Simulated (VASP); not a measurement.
Input of a VASP 6.6.1 run:

The input INCAR:

```
SYSTEM = ThIn3
PREC = Accurate
ENCUT = 520
EDIFF = 1E-7
ISMEAR = -1
SIGMA = 0.03
LREAL = .FALSE.
LASPH = .TRUE.
NELM = 100
ALGO = Normal
ISIF = 2
LWAVE = .FALSE.
LCHARG = .FALSE.
GGA = PE
NBANDS = 34
```

The input KPOINTS:

```
regular mesh
0
G
  7 7 7
  0 0 0
```

File POSCAR:

```
ThIn3
1.0
    4.9600000000      0.0000000000      0.0000000000
    0.0000000000      4.9600000000      0.0000000000
    0.0000000000      0.0000000000      4.9600000000
Th In
1 3
Direct
    0.0000000000      0.0000000000      0.0000000000
    0.0000000000      0.5000000000      0.5000000000
    0.5000000000      0.0000000000      0.5000000000
    0.5000000000      0.5000000000      0.0000000000
```

Potentials or basis: VASP PAW PBE potentials, release 64 (Th, In_d).

Launch:

```sh
$ cat potpaw_PBE.64/Th/POTCAR potpaw_PBE.64/In_d/POTCAR > POTCAR
$ mpirun -np 1 vasp_std > vasp.out
```

Task: What does it give for the band gap on the k mesh?

Result: None (metal or under the smearing width).

Task: Predict the pressure.

Result: -6.3 GPa.

Caveat: spin-orbit coupling is left out, which moves the levels of the heavy elements.

Cost: the PBE single point behind this (4 atoms in its input) took 3.1 min of wall time on one MPI rank of AMD EPYC 7R43 (Zen 3). The host was shared with other jobs, which can slow a run.
